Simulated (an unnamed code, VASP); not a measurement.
# Cross-check of SnO2 between VASP and the unnamed code

One calculation is typed for both programs; each brings its own data sets and cutoff. How far apart do they land? The cell is taken from a series of VASP runs on this material, whose earlier steps may have relaxed, scaled or displaced it; both programs get it as it stands.

Method: plane waves, with VASP 6.6.1 beside it; zone-centre phonons at LDA and relaxation of cell and atoms at r2SCAN, in the unnamed code.

### 1. The starting structure

Symmetry: P4_2/mnm, No. 136, tetragonal system. Conventional cell: a = 4.729 Å, b = 4.729 Å, c = 3.197 Å, α = 90.00°, β = 90.00°, γ = 90.00°. Sn has 6 O at 2.05 to 2.06 Å nearest. Nearest to O lie 3 Sn at 2.05 to 2.06 Å. Farther neighbours and most contacts between anions are not listed.

As a file:

```cif
data_structure
_symmetry_space_group_name_H-M 'P 1'
_symmetry_Int_Tables_number 1
_cell_length_a 4.7286
_cell_length_b 4.7286
_cell_length_c 3.1972
_cell_angle_alpha 90.000
_cell_angle_beta 90.000
_cell_angle_gamma 90.000
_cell_volume 71.49
loop_
_atom_site_label
_atom_site_type_symbol
_atom_site_fract_x
_atom_site_fract_y
_atom_site_fract_z
_atom_site_occupancy
Sn1 Sn 0.50000 0.50000 0.50000 1
Sn2 Sn 0.00000 0.00000 0.00000 1
O3 O 0.80607 0.19393 0.50000 1
O4 O 0.69393 0.69393 0.00000 1
O5 O 0.19393 0.80607 0.50000 1
O6 O 0.30607 0.30607 0.00000 1
```

### 2. VASP: zone-centre phonons, LDA

Second derivatives magnify differences that forces hide, and they need a tight electronic threshold.

Lines of VASP's logs that name or quote its potential files are left out.

File INCAR:

```
SYSTEM = SnO2
PREC = Accurate
ENCUT = 520
EDIFF = 1E-08
NELM = 100
ISMEAR = 0
SIGMA = 0.03
LREAL = .FALSE.
ALGO = Normal
GGA = CA
NBANDS = 32
LORBIT = 11
LWAVE = .FALSE.
LCHARG = .FALSE.
KPAR = 4
IBRION = 6
NFREE = 2
POTIM = 0.015
NSW = 1
ISIF = 2
```

File POSCAR:

```
SnO2
1.0
    4.7285582088      0.0000000000      0.0000000000
    0.0000000000      4.7285582088      0.0000000000
    0.0000000000      0.0000000000      3.1971715928
Sn O
2 4
Direct
    0.5000000000      0.5000000000      0.5000000000
    0.0000000000      0.0000000000      0.0000000000
    0.8060650871      0.1939349129      0.5000000000
    0.6939349129      0.6939349129      0.0000000000
    0.1939349129      0.8060650871      0.5000000000
    0.3060650871      0.3060650871      0.0000000000
```

File KPOINTS:

```
Automatic mesh
0
Gamma
6 6 6
0 0 0
```

Potentials, in the order of the species: Sn_d and O (LDA family, release 64).

On the command line:

```console
mpirun -np 4 vasp_std
```

Numbers of over 12 decimals in the logs are rounded to 6 here.

Output:

```text
[banner, memory and clock lines left out]
running    4 mpi-ranks, on    1 nodes
 distrk:  each k-point on    1 cores,    4 groups
 distr:  one band on    1 cores,    1 groups

 POSCAR found type information on POSCAR SnO
 POSCAR found :  2 types and       6 ions
 LDA part: xc-table for (Slater(with rela. corr.)+CA(PZ))
 , standard interpolation
 POSCAR, INCAR and KPOINTS ok, starting setup
 FFT: planning ... GRIDC
 FFT: planning ... GRID_SOFT
 FFT: planning ... GRID
 WAVECAR not read
 entering main loop
       N       E                     dE             d eps       ncg     rms          rms(c)
DAV:   1     0.625932512708E+03    0.62593E+03   -0.26260E+04  2824   0.253E+03
DAV:   2     0.464763837933E+02   -0.57946E+03   -0.55544E+03  2912   0.676E+02
DAV:   3    -0.437370482213E+02   -0.90213E+02   -0.89210E+02  2944   0.220E+02
DAV:   4    -0.483017770569E+02   -0.45647E+01   -0.45472E+01  3096   0.546E+01
DAV:   5    -0.484447840420E+02   -0.14301E+00   -0.14297E+00  3232   0.987E+00    0.158E+01
DAV:   6    -0.423453560074E+02    0.60994E+01   -0.22197E+01  4136   0.701E+01    0.615E+00
DAV:   7    -0.423742027975E+02   -0.28847E-01   -0.20206E+00  2928   0.837E+00    0.324E+00
DAV:   8    -0.422971870167E+02    0.77016E-01   -0.28196E-01  4024   0.505E+00    0.731E-01
DAV:   9    -0.422811089586E+02    0.16078E-01   -0.62684E-02  4080   0.370E+00    0.131E-01
DAV:  10    -0.422812647085E+02   -0.15575E-03   -0.44143E-03  3640   0.569E-01    0.459E-02
DAV:  11    -0.422812725249E+02   -0.78164E-05   -0.20630E-04  4072   0.191E-01    0.217E-02
DAV:  12    -0.422812762151E+02   -0.36902E-05   -0.21460E-05  3360   0.402E-02    0.153E-02
DAV:  13    -0.422812722208E+02    0.39943E-05   -0.14939E-05  4088   0.493E-02    0.175E-03
DAV:  14    -0.422812723293E+02   -0.10849E-06   -0.13813E-06  3152   0.943E-03    0.874E-04
DAV:  15    -0.422812723330E+02   -0.37862E-08   -0.69523E-08  3344   0.209E-03
   1 F= -.42281272E+02 E0= -.42281272E+02  d E =-.327089E-25
[... from here on, the cycles between the ionic steps are left out ...]
   2 F= -.42278533E+02 E0= -.42278533E+02  d E =-.147590E-24
   3 F= -.42278533E+02 E0= -.42278533E+02  d E =-.147501E-24
   4 F= -.42279010E+02 E0= -.42279010E+02  d E =-.252431E-25
   5 F= -.42279010E+02 E0= -.42279010E+02  d E =-.253391E-25
   6 F= -.42279735E+02 E0= -.42279735E+02  d E =-.291887E-29
   7 F= -.42279747E+02 E0= -.42279747E+02  d E =-.201882E-25
   8 F= -.42279795E+02 E0= -.42279795E+02  d E =-.651329E-25
 Finite differences progress:
  Degree of freedom:   4/  4
  Displacement:        1/  2
  Total:               7/  8
 bond charge predicted
       N       E                     dE             d eps       ncg     rms          rms(c)
DAV:   1    -0.422757764909E+02    0.40186E-02   -0.39053E+00  4424   0.107E+01    0.266E-01
DAV:   2    -0.422804038984E+02   -0.46274E-02   -0.58611E-02  5448   0.167E+00    0.144E-01
DAV:   3    -0.422798487075E+02    0.55519E-03   -0.15584E-03  5352   0.330E-01    0.561E-02
DAV:   4    -0.422797926154E+02    0.56092E-04   -0.47720E-04  5776   0.163E-01    0.192E-02
DAV:   5    -0.422797959110E+02   -0.32956E-05   -0.65493E-05  4904   0.578E-02    0.119E-02
DAV:   6    -0.422797954074E+02    0.50366E-06   -0.28230E-06  5968   0.162E-02    0.422E-03
DAV:   7    -0.422797950679E+02    0.33947E-06   -0.99258E-07  5248   0.937E-03    0.560E-04
DAV:   8    -0.422797950928E+02   -0.24893E-07   -0.26419E-07  5336   0.336E-03    0.507E-04
DAV:   9    -0.422797950915E+02    0.12642E-08   -0.75895E-09  3416   0.852E-04
   9 F= -.42279795E+02 E0= -.42279795E+02  d E =-.650042E-25
 Finite differences progress:
  Degree of freedom:   4/  4
  Displacement:        2/  2
  Total:               8/  8
```

Hardware: 4 MPI ranks of AMD EPYC 9R45 (Zen 5), shared host.

From OUTCAR (step 2):

```text
ion  position               nearest neighbor table
   1  0.500  0.500  0.500-   3 2.05   5 2.05   4 2.06   6 2.06   4 2.06   6 2.06   2 3.71   2 3.71
                             2 3.71   2 3.71   2 3.71   2 3.71   2 3.71   2 3.71
   2  0.000  0.000  0.000-   4 2.05   6 2.05   5 2.06   3 2.06   3 2.06   5 2.06   1 3.71   1 3.71
                             1 3.71   1 3.71   1 3.71   1 3.71   1 3.71   1 3.71
   3  0.806  0.194  0.500-   1 2.05   2 2.06   2 2.06
   4  0.694  0.694  0.000-   2 2.05   1 2.06   1 2.06
   5  0.194  0.806  0.500-   1 2.05   2 2.06   2 2.06
   6  0.306  0.306  0.000-   2 2.05   1 2.06   1 2.06

  LATTYP: Found a simple tetragonal cell.
 ALAT       =     4.7285582088
 C/A-ratio  =     0.6761408978

 Subroutine GETGRP returns: Found 16 space group operations
 (whereof  8 operations were pure point group operations)

The static configuration has the point symmetry D_2h.
 The point group associated with its full space group is D_4h.

 Found     40 irreducible k-points:

   k-points           NKPTS =     40   k-points in BZ     NKDIM =     40   number of bands    NBANDS=     32

   dimension x,y,z NGX =    36 NGY =   36 NGZ =   24
   dimension x,y,z NGXF=    72 NGYF=   72 NGZF=   48

   ENCUT  =  520.0 eV  38.22 Ry    6.18 a.u.   8.79  8.79  5.94*2*pi/ulx,y,z

   NELECT =      52.0000    total number of electrons

 k-points in reciprocal lattice and weights: Automatic mesh
   0.00000000  0.00000000  0.00000000       0.005
   0.16666667  0.00000000  0.00000000       0.019
   0.33333333  0.00000000  0.00000000       0.019
   0.50000000  0.00000000  0.00000000       0.009
   0.16666667  0.16666667  0.00000000       0.019
   0.33333333  0.16666667  0.00000000       0.037
   0.50000000  0.16666667  0.00000000       0.019
   0.33333333  0.33333333  0.00000000       0.019
   0.50000000  0.33333333  0.00000000       0.019
[...]
0.50000000  0.33333333  0.50000000       0.019
   0.50000000  0.50000000  0.50000000       0.005

 average (electrostatic) potential at core
       1 -99.1930       2 -99.1927       3 -68.9834       4 -68.9835       5 -68.9836
       6 -68.9835

 E-fermi :   6.0873

 k-point     1 :       0.0000    0.0000    0.0000
  band No.  band energies     occupation
    ...
     22       4.5954      2.00000
     23       4.5956      2.00000
     24       5.0743      2.00000
     25       5.0746      2.00000
     26       5.8782      2.00000
     27       7.0158      0.00000
     28      11.7884      0.00000
     29      11.9226      0.00000
     30      11.9226      0.00000
     31      15.9690      0.00000
    ...

 k-point     2 :       0.1667    0.0000    0.0000
  band No.  band energies     occupation
    ...
     22       4.5180      2.00000
     23       4.6027      2.00000
     24       4.6191      2.00000
     25       5.0945      2.00000
     26       5.7332      2.00000
     27       7.7171      0.00000
     28      11.5731      0.00000
     29      12.0413      0.00000
     30      12.1739      0.00000
     31      16.2527      0.00000
    ...

 k-point     3 :       0.3333    0.0000    0.0000
  band No.  band energies     occupation
    ...
     22       4.2038      2.00000
     23       4.6198      2.00000
     24       4.6419      2.00000
     25       5.1462      2.00000
     26       5.4239      2.00000
     27       8.9669      0.00000
     28      11.0834      0.00000
     29      12.3854      0.00000
     30      12.5425      0.00000
     31      16.6147      0.00000
    ...

  FREE ENERGIE OF THE ION-ELECTRON SYSTEM (eV)
  ---------------------------------------------------
  free  energy   TOTEN  =       -42.2797950915 eV

  energy  without entropy=      -42.2797950915  energy(sigma->0) =      -42.27979509

 Eigenvectors and eigenvalues of the dynamical matrix
 ----------------------------------------------------

   1 f  =   22.623651 THz   142.148593 2PiTHz  754.643776 cm-1    93.563861 meV
             X         Y         Z           dx          dy          dz
      2.364279  2.364279  1.598586     0.000000   -0.000000    0.000000
      0.000000  0.000000  0.000000     0.000000   -0.000000    0.000000
      3.811526  0.917033  1.598586     0.353553   -0.353553   -0.000000
      3.281312  3.281312  0.000000     0.353553    0.353553    0.000000
      0.917033  3.811526  1.598586    -0.353553    0.353553    0.000000
      1.447247  1.447247  0.000000    -0.353553   -0.353553   -0.000000

   2 f  =   18.832176 THz   118.326050 2PiTHz  628.173768 cm-1    77.883586 meV
             X         Y         Z           dx          dy          dz
      2.364279  2.364279  1.598586     0.000000   -0.000000   -0.000000
      0.000000  0.000000  0.000000     0.000000   -0.000000   -0.000000
      3.811526  0.917033  1.598586     0.353553   -0.353553   -0.000000
      3.281312  3.281312  0.000000    -0.353553   -0.353553   -0.000000
      0.917033  3.811526  1.598586    -0.353553    0.353553    0.000000
      1.447247  1.447247  0.000000     0.353553    0.353553   -0.000000

   3 f  =   17.984902 THz   113.002470 2PiTHz  599.911746 cm-1    74.379543 meV
             X         Y         Z           dx          dy          dz
      2.364279  2.364279  1.598586     0.049966    0.197274    0.000000
      0.000000  0.000000  0.000000    -0.011209    0.191171    0.000000
      3.811526  0.917033  1.598586     0.371437   -0.224775   -0.000000
      3.281312  3.281312  0.000000    -0.424211   -0.304160    0.000000
      0.917033  3.811526  1.598586     0.371437   -0.224775    0.000000
      1.447247  1.447247  0.000000    -0.424211   -0.304160    0.000000

   4 f  =   17.984902 THz   113.002470 2PiTHz  599.911746 cm-1    74.379543 meV
             X         Y         Z           dx          dy          dz
      2.364279  2.364279  1.598586    -0.191171   -0.011209   -0.000000
      0.000000  0.000000  0.000000    -0.197274    0.049966   -0.000000
      3.811526  0.917033  1.598586     0.304160   -0.424211   -0.000000
      3.281312  3.281312  0.000000     0.224775    0.371437    0.000000
      0.917033  3.811526  1.598586     0.304160   -0.424211    0.000000
      1.447247  1.447247  0.000000     0.224775    0.371437   -0.000000

   5 f  =   16.799088 THz   105.551784 2PiTHz  560.357263 cm-1    69.475415 meV
             X         Y         Z           dx          dy          dz
      2.364279  2.364279  1.598586    -0.000000   -0.000000   -0.206909
      0.000000  0.000000  0.000000     0.000000   -0.000000    0.206909
      3.811526  0.917033  1.598586    -0.000000    0.000000   -0.478115
      3.281312  3.281312  0.000000     0.000000    0.000000    0.478115
      0.917033  3.811526  1.598586    -0.000000    0.000000   -0.478115
      1.447247  1.447247  0.000000     0.000000    0.000000    0.478115

   6 f  =   13.999457 THz    87.961180 2PiTHz  466.971606 cm-1    57.897074 meV
             X         Y         Z           dx          dy          dz
      2.364279  2.364279  1.598586     0.000000    0.000000    0.000000
      0.000000  0.000000  0.000000    -0.000000    0.000000    0.000000
      3.811526  0.917033  1.598586     0.000000   -0.000000    0.701555
      3.281312  3.281312  0.000000    -0.000000    0.000000   -0.088431
      0.917033  3.811526  1.598586     0.000000    0.000000   -0.701555
      1.447247  1.447247  0.000000     0.000000   -0.000000    0.088431

   7 f  =   13.999457 THz    87.961180 2PiTHz  466.971606 cm-1    57.897074 meV
             X         Y         Z           dx          dy          dz
      2.364279  2.364279  1.598586    -0.000000    0.000000    0.000000
      0.000000  0.000000  0.000000    -0.000000    0.000000    0.000000
      3.811526  0.917033  1.598586    -0.000000   -0.000000   -0.088431
      3.281312  3.281312  0.000000    -0.000000    0.000000   -0.701555
      0.917033  3.811526  1.598586     0.000000   -0.000000    0.088431
      1.447247  1.447247  0.000000    -0.000000   -0.000000    0.701555

   8 f  =   13.859673 THz    87.082892 2PiTHz  462.308918 cm-1    57.318975 meV
             X         Y         Z           dx          dy          dz
      2.364279  2.364279  1.598586     0.000000   -0.000000   -0.326146
      0.000000  0.000000  0.000000     0.000000   -0.000000   -0.326146
      3.811526  0.917033  1.598586    -0.000000    0.000000    0.443638
      3.281312  3.281312  0.000000    -0.000000   -0.000000    0.443638
      0.917033  3.811526  1.598586    -0.000000    0.000000    0.443638
      1.447247  1.447247  0.000000     0.000000   -0.000000    0.443638

   9 f  =   10.407324 THz    65.391144 2PiTHz  347.150957 cm-1    43.041214 meV
             X         Y         Z           dx          dy          dz
      2.364279  2.364279  1.598586    -0.000000    0.000000   -0.000000
      0.000000  0.000000  0.000000     0.000000   -0.000000   -0.000000
      3.811526  0.917033  1.598586    -0.353553   -0.353553   -0.000000
      3.281312  3.281312  0.000000    -0.353553    0.353553    0.000000
      0.917033  3.811526  1.598586     0.353553    0.353553    0.000000
      1.447247  1.447247  0.000000     0.353553   -0.353553   -0.000000

  10 f  =    8.428896 THz    52.960317 2PiTHz  281.157713 cm-1    34.859098 meV
             X         Y         Z           dx          dy          dz
      2.364279  2.364279  1.598586    -0.580695   -0.190241   -0.000000
      0.000000  0.000000  0.000000     0.651235    0.350844    0.000000
      3.811526  0.917033  1.598586    -0.116555   -0.139383    0.000000
      3.281312  3.281312  0.000000     0.020570   -0.079155   -0.000000
      0.917033  3.811526  1.598586    -0.116555   -0.139383   -0.000000
      1.447247  1.447247  0.000000     0.020570   -0.079155   -0.000000

  11 f  =    8.428896 THz    52.960317 2PiTHz  281.157713 cm-1    34.859098 meV
             X         Y         Z           dx          dy          dz
      2.364279  2.364279  1.598586     0.350844   -0.651235    0.000000
      0.000000  0.000000  0.000000    -0.190241    0.580695    0.000000
      3.811526  0.917033  1.598586    -0.079155   -0.020570   -0.000000
      3.281312  3.281312  0.000000    -0.139383    0.116555    0.000000
      0.917033  3.811526  1.598586    -0.079155   -0.020570    0.000000
      1.447247  1.447247  0.000000    -0.139383    0.116555    0.000000

  12 f  =    6.687520 THz    42.018930 2PiTHz  223.071671 cm-1    27.657350 meV
             X         Y         Z           dx          dy          dz
      2.364279  2.364279  1.598586     0.322936    0.326919   -0.000000
      0.000000  0.000000  0.000000    -0.008737    0.051624    0.000000
      3.811526  0.917033  1.598586    -0.437462   -0.443196    0.000000
      3.281312  3.281312  0.000000     0.010033   -0.071767   -0.000000
      0.917033  3.811526  1.598586    -0.437462   -0.443196   -0.000000
      1.447247  1.447247  0.000000     0.010033   -0.071767   -0.000000

  13 f  =    6.687520 THz    42.018930 2PiTHz  223.071671 cm-1    27.657350 meV
             X         Y         Z           dx          dy          dz
      2.364279  2.364279  1.598586     0.051624    0.008737    0.000000
      0.000000  0.000000  0.000000     0.326919   -0.322936   -0.000000
      3.811526  0.917033  1.598586    -0.071767   -0.010033   -0.000000
      3.281312  3.281312  0.000000    -0.443196    0.437462    0.000000
      0.917033  3.811526  1.598586    -0.071767   -0.010033   -0.000000
      1.447247  1.447247  0.000000    -0.443196    0.437462    0.000000
    [... 42 further lines ...]
      3.281312  3.281312  0.000000     0.000000    0.000000    0.230620
      0.917033  3.811526  1.598586     0.000000    0.000000    0.230620
      1.447247  1.447247  0.000000     0.000000    0.000000    0.230620

 ELASTIC MODULI CONTR FROM IONIC RELAXATION (kBar)
 Direction    XX          YY          ZZ          XY          YZ          ZX
 --------------------------------------------------------------------------------
 XX         -69.4106     55.1378    -38.4960      0.0000      0.0000     -0.0000
 YY          55.1378    -69.4106    -38.4960      0.0000     -0.0000      0.0000
 ZZ         -38.4960    -38.4960   -207.6593      0.0000      0.0000     -0.0000
 XY           0.0000      0.0000      0.0000    -32.2673     -0.0000      0.0000
 YZ           0.0000     -0.0000      0.0000     -0.0000   -216.5067     -0.0000
 ZX          -0.0000      0.0000     -0.0000      0.0000     -0.0000   -216.5069
 --------------------------------------------------------------------------------

 total charge
# of ion       s       p       d       tot
------------------------------------------
    1        0.894   1.124  10.389  12.407
    2        0.894   1.124  10.389  12.407
    3        1.549   3.493   0.000   5.042
    4        1.549   3.493   0.000   5.042
    5        1.549   3.493   0.000   5.042
    6        1.549   3.493   0.000   5.042
--------------------------------------------------
tot          7.984  16.222  20.777  44.984

[... 1 further part left out ...]
```

CONTCAR:

```
SnO2
   1.00000000000000
     4.7285582088000000    0.0000000000000000    0.0000000000000000
     0.0000000000000000    4.7285582088000000    0.0000000000000000
     0.0000000000000000    0.0000000000000000    3.1971715928000002
  Sn              O
     2     4
Direct
     0.5000000000000000    0.5000000000000000    0.5000000000000000
     0.0000000000000000    0.0000000000000000    0.0000000000000000
     0.8060650871000021    0.1939349128999979    0.4953083531600932
     0.6939349128999979    0.6939349128999979    0.0000000000000000
     0.1939349128999979    0.8060650871000021    0.5000000000000000
     0.3060650871000021    0.3060650871000021    0.0000000000000000
```

The last energy, forces, stress and levels in OUTCAR belong to the last displaced cell, not to the cell of POSCAR.

[end of part 1 of 2]

[Lines on the potential files, build, host, timing and source positions are cut from VASP's logs without a mark.]

[Logs are printed without paths, hosts, clocks, repeated set-up lines and the standing remarks that a program may print on its own settings, such as how far it seeks lower states.]

[Hosts, paths, dates, database ids (printed as entryN), source tags and the programs' standing remarks are cut or masked in the printed files.]
